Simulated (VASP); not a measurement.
Here is a VASP 6.6.1 calculation.

INCAR

```
SYSTEM = GaSi7S16
PREC = Accurate
ENCUT = 520
EDIFF = 1E-8
ISMEAR = -1
SIGMA = 0.01
LREAL = Auto
LASPH = .True.
NELM = 100
ALGO = Fast
ISIF = 2
LWAVE = .False.
LCHARG = .False.
GGA = PE
LEFG = .True.
NELECT = 138.0
NBANDS = 86
```

File KPOINTS:

```
regular mesh
0
Gamma
  3 3 3
  0 0 0
```

Contents of POSCAR:

```
GaSi7S16
1.0
    0.0000000000      0.0000000000      8.7180000000
    5.4200000000     -5.4200000000      0.0000000000
    5.4200000000      5.4200000000     -8.7180000000
Ga Si S
1 7 16
Direct
    0.0000000000      0.0000000000      0.0000000000
    0.0000000000      0.0000000000      0.5000000000
    0.5000000000      0.5000000000      0.0000000000
    0.5000000000      0.5000000000      0.5000000000
    0.5000000000      0.7500000000      0.2500000000
    0.5000000000      0.7500000000      0.7500000000
    0.0000000000      0.2500000000      0.2500000000
    0.0000000000      0.2500000000      0.7500000000
    0.3636000000      0.9886000000      0.2386000000
    0.3636000000      0.9886000000      0.7386000000
    0.8636000000      0.4886000000      0.2386000000
    0.8636000000      0.4886000000      0.7386000000
    0.3864000000      0.7386000000      0.0114000000
    0.3864000000      0.7386000000      0.5114000000
    0.8864000000      0.2386000000      0.0114000000
    0.8864000000      0.2386000000      0.5114000000
    0.8864000000      0.0114000000      0.2614000000
    0.8864000000      0.0114000000      0.7614000000
    0.3864000000      0.5114000000      0.2614000000
    0.3864000000      0.5114000000      0.7614000000
    0.3636000000      0.2614000000      0.4886000000
    0.3636000000      0.2614000000      0.9886000000
    0.8636000000      0.7614000000      0.4886000000
    0.8636000000      0.7614000000      0.9886000000
```

Potentials or basis: VASP PAW PBE potentials, release 64 (Ga_d, Si, S).

Launch:

```sh
$ cat potpaw_PBE.64/Ga_d/POTCAR potpaw_PBE.64/Si/POTCAR potpaw_PBE.64/S/POTCAR > POTCAR
$ mpirun -np 1 vasp_std > vasp.out
```

**Question.** Predict the largest force.

**Answer.** 2.396 eV/Å.

**Question.** What does it give for the band gap on the k mesh?

**Answer.** 2.79 eV, direct.

Electric field gradients, principal values (V/Å²):
| atom | Vxx | Vyy | Vzz |
| --- | --- | --- | --- |
| 1 Ga | -10.338 | -10.340 | 20.679 |
| 2 Si | -3.173 | -4.334 | 7.507 |
| 3 Si | -3.174 | -4.333 | 7.507 |
| 4 Si | -3.693 | -3.693 | 7.386 |
| 5 Si | 1.212 | 9.575 | -10.788 |
| 6 Si | 1.212 | 9.575 | -10.788 |
| 7 Si | 1.212 | 9.575 | -10.788 |
| 8 Si | 1.212 | 9.575 | -10.788 |
| 9 S | -9.901 | -112.332 | 122.233 |
| 10 S | 13.495 | 117.082 | -130.577 |
| 11 S | 9.695 | 121.868 | -131.563 |
| 12 S | 11.030 | 119.976 | -131.006 |
| 13 S | 13.495 | 117.083 | -130.577 |
| 14 S | 11.030 | 119.977 | -131.007 |
| 15 S | -9.900 | -112.332 | 122.232 |
| 16 S | 9.695 | 121.868 | -131.563 |
| 17 S | 13.495 | 117.082 | -130.577 |
| 18 S | -9.900 | -112.332 | 122.233 |
| 19 S | 11.030 | 119.977 | -131.007 |
| 20 S | 9.695 | 121.868 | -131.563 |
| 21 S | 11.030 | 119.977 | -131.006 |
| 22 S | 13.495 | 117.083 | -130.577 |
| 23 S | 9.695 | 121.868 | -131.563 |
| 24 S | -9.900 | -112.332 | 122.232 |

Caveat: the cell carries a net charge on a neutralising background, which shifts energy and pressure; the cell is charged against a uniform background, so pressure and absolute levels hang on convention. As with any semilocal functional, this PBE gap is likely too small.

The VASP run behind this (24 atoms in its input) took 23 min of wall time on one MPI rank of Intel Xeon Platinum 8259CL (Skylake/Cascade Lake). The host was shared with other jobs, which can slow a run.
